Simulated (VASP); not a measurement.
# Ca2Ge (Fm-3m): band edges, masses and strain, part 3 of 3

The runs below take Ca2Ge at its given cell and follow the band edges through several levels. The start is a computed cell from the Materials Project.

VASP 6.6.1, plane waves and PAW; the level of theory is named at each step.

So far. Step 16 (Bands of the strained cell, strain along x 0.5 %): The run ends at a pressure of -2.77 GPa.

**17. Deformation of the gap**

This step: gap under strain, LDA; plane waves and PAW (VASP 6.6.1).

The slopes are differences of the gaps above.

This step runs nothing: it gathers the runs above.

Linear strain along the axis, or along all three; slopes differ where strain splits an edge or moves it to another point. Gap under strain:

| strain | gap at -0.5 % (eV) | gap unstrained (eV) | gap at +0.5 % (eV) | slope under compression (eV per unit strain) | slope under tension (eV per unit strain) |
| --- | --- | --- | --- | --- | --- |
| hydrostatic | 0.5258 | 0.5448 | 0.5629 | 3.8 | 3.62 |
| along x | 0.5243 | 0.5448 | 0.5307 | 4.1 | -2.82 |

**18. Orbitals for bands with HSE06, ENCUT 410**

This step: PBE; plane waves and PAW (Ca_sv, Ge_d) (VASP 6.6.1).

The hybrid starts from PBE orbitals, which saves many expensive cycles.

The input, INCAR:

```
SYSTEM = Ca2Ge
PREC = Accurate
ENCUT = 410
EDIFF = 1E-05
NELM = 100
ISMEAR = 0
SIGMA = 0.02
LREAL = .FALSE.
ALGO = Normal
GGA = PE
NBANDS = 23
LORBIT = 11
LWAVE = .TRUE.
LCHARG = .FALSE.
KPAR = 4
```

The input, POSCAR:

```
Ca2Ge
1.0
    0.0000000000      3.5937050000      3.5937050000
    3.5937050000      0.0000000000      3.5937050000
    3.5937050000      3.5937050000      0.0000000000
Ca Ge
2 1
Direct
    0.7500000000      0.7500000000      0.7500000000
    0.2500000000      0.2500000000      0.2500000000
    0.0000000000      0.0000000000      0.0000000000
```

The input, KPOINTS:

```
Automatic mesh
0
Gamma
4 4 4
0 0 0
```

PAW data sets: Ca_sv and Ge_d (LDA family, release 64).

The run is started by

```bash
> mpirun -np 4 vasp_std
```

Run time: 13 s. Hardware: 4 MPI ranks of AMD EPYC 7R43, shared host; peak memory 0.68 GiB.

The PAW data sets were made with LDA, a small mismatch for this functional.

A gap read on the k-mesh alone can miss the band edges.

Numbers from this step:

```yaml
scf_cycles: 12
bands: 23
irreducible_k_points: 8
symmetry_operations: 48
free_energy_toten: -10.10 eV
fermi_energy: 2.418 eV
pressure: 0.1452 GPa
valence_top_at_k: 0.5, 0.5, 0
conduction_bottom_at_k: 0.5, 0.5, 0
least_direct_gap_at_k: 0.5, 0.5, 0
gap_on_the_k_mesh: 0.5593 eV
least_direct_gap_on_the_k_mesh: 0.5593 eV
```

At this level the gap is 0.56 eV on the k-mesh of the self-consistent run, which can miss the band edges.

**19. Bands with HSE06, ENCUT 410**

This step: HSE06; plane waves and PAW (Ca_sv, Ge_d) (VASP 6.6.1).

A quarter of screened exact exchange corrects much of the semilocal gap error; its cost forces a coarser mesh.

The input, INCAR:

```
SYSTEM = Ca2Ge
PREC = Accurate
ENCUT = 410
EDIFF = 1E-06
NELM = 100
ISMEAR = 0
SIGMA = 0.02
LREAL = .FALSE.
ALGO = Normal
LHFCALC = .TRUE.
AEXX = 0.25
GGA = PE
HFSCREEN = 0.2
LASPH = .TRUE.
NBANDS = 23
PRECFOCK = Fast
LORBIT = 11
LWAVE = .FALSE.
LCHARG = .FALSE.
KPAR = 4
ISIF = 2
```

POSCAR is that of step 18.

KPOINTS is that of step 18.

The input, KPOINTS_OPT:

```
Line mode
8
Line-mode
Reciprocal
  0.00000000   0.00000000   0.00000000 GAMMA
  0.50000000   0.00000000   0.50000000 X

  0.50000000   0.00000000   0.50000000 X
  0.50000000   0.25000000   0.75000000 W

  0.50000000   0.25000000   0.75000000 W
  0.37500000   0.37500000   0.75000000 K

  0.37500000   0.37500000   0.75000000 K
  0.00000000   0.00000000   0.00000000 GAMMA

  0.00000000   0.00000000   0.00000000 GAMMA
  0.50000000   0.50000000   0.50000000 L

  0.50000000   0.50000000   0.50000000 L
  0.62500000   0.25000000   0.62500000 U

  0.62500000   0.25000000   0.62500000 U
  0.50000000   0.25000000   0.75000000 W

  0.50000000   0.25000000   0.75000000 W
  0.50000000   0.50000000   0.50000000 L

  0.50000000   0.50000000   0.50000000 L
  0.37500000   0.37500000   0.75000000 K

  0.62500000   0.25000000   0.62500000 U
  0.50000000   0.00000000   0.50000000 X
```

The run starts from files that an earlier step left in the folder.

The run is started by

```bash
> mpirun -np 4 vasp_std
```

The job ended after 11 min (4 MPI ranks).

The run ended with an error.

VASP's message: “internal error in CHECK_GEN_LAYOUT: G-vectors changed at ik:13 old: 1742 new: 1741”. No number of this run is used.

**20. Orbitals for bands with HSE06, ENCUT 417**

Against the failed run before it, this one has the cutoff, the threshold and the exact exchange changed.

This step: PBE; plane waves and PAW (Ca_sv, Ge_d) (VASP 6.6.1).

The input, INCAR:

```
SYSTEM = Ca2Ge
PREC = Accurate
ENCUT = 417
EDIFF = 1E-05
NELM = 100
ISMEAR = 0
SIGMA = 0.02
LREAL = .FALSE.
ALGO = Normal
GGA = PE
NBANDS = 23
LORBIT = 11
LWAVE = .TRUE.
LCHARG = .FALSE.
KPAR = 4
```

POSCAR is that of step 19.

KPOINTS is that of step 19.

The run is started by

```bash
> mpirun -np 4 vasp_std
```

Run time: 15 s. Hardware: 4 MPI ranks; peak memory 0.68 GiB.

Numbers from this step:

- pressure: 0.1538 GPa
- gap on the k-mesh: 0.5594 eV
- least direct gap on the k-mesh: 0.5594 eV

The run ends at a pressure of 0.15 GPa.

**21. Bands with HSE06, ENCUT 417**

This step: HSE06; plane waves and PAW (Ca_sv, Ge_d) (VASP 6.6.1).

The input, INCAR:

```
SYSTEM = Ca2Ge
PREC = Accurate
ENCUT = 417
EDIFF = 1E-06
NELM = 100
ISMEAR = 0
SIGMA = 0.02
LREAL = .FALSE.
ALGO = Normal
LHFCALC = .TRUE.
AEXX = 0.25
GGA = PE
HFSCREEN = 0.2
LASPH = .TRUE.
NBANDS = 23
PRECFOCK = Fast
LORBIT = 11
LWAVE = .FALSE.
LCHARG = .FALSE.
KPAR = 4
ISIF = 2
```

POSCAR is that of step 20.

KPOINTS is that of step 20.

KPOINTS_OPT is that of step 19.

The run starts from files that an earlier step left in the folder.

The run is started by

```bash
> mpirun -np 4 vasp_std
```

Run time: 12 min. Hardware: 4 MPI ranks.

The run ended with an error.

VASP's message: “internal error in CHECK_GEN_LAYOUT: G-vectors changed at ik:11 old: 1774 new: 1773”. No number of this run is used.

**22. Summary of results**

| Quantity | Value |
| --- | --- |
| gap, LDA | 0.545 eV |
| gap with spin-orbit coupling | 0.512 eV |
| electron masses, over edge bands and x, y, z, with spin-orbit coupling | 0.37 to 0.52 electron masses |
| hole masses, over edge bands and x, y, z, with spin-orbit coupling | 0.36 to 3.1 electron masses |
| mean electronic dielectric constant | 12.9 |

What this shows: In this Fm-3m structure, which need not be the stable phase, the LDA gap is 0.55 eV and direct. Spin-orbit coupling changes the gap by -0.03 eV. The two step lengths give masses within 2 % of each other, so the edges are near parabolic along x, y and z; other directions were not tested. The strain series leaves spin-orbit coupling out, which changes how the degenerate top splits under uniaxial strain, so those slopes would differ with it. Stretching all axes by 0.5 % moves the gap by +18 meV. Where a small direct gap sets a mass, a semilocal functional that makes the gap too small makes the mass too light; phonons, excitons and temperature are left out.

[Lines on the potential files, build, host, timing and source positions are cut from VASP's logs without a mark.]

[Logs are printed without paths, hosts, clocks, repeated set-up lines and the standing remarks that a program may print on its own settings, such as how far it seeks lower states.]

[Hosts, paths, dates, database ids (printed as entryN), source tags and the programs' standing remarks are cut or masked in the printed files.]

[In band tables of VASP the shares of atoms and orbitals are scaled to a sum of 1 inside the atoms' spheres.]
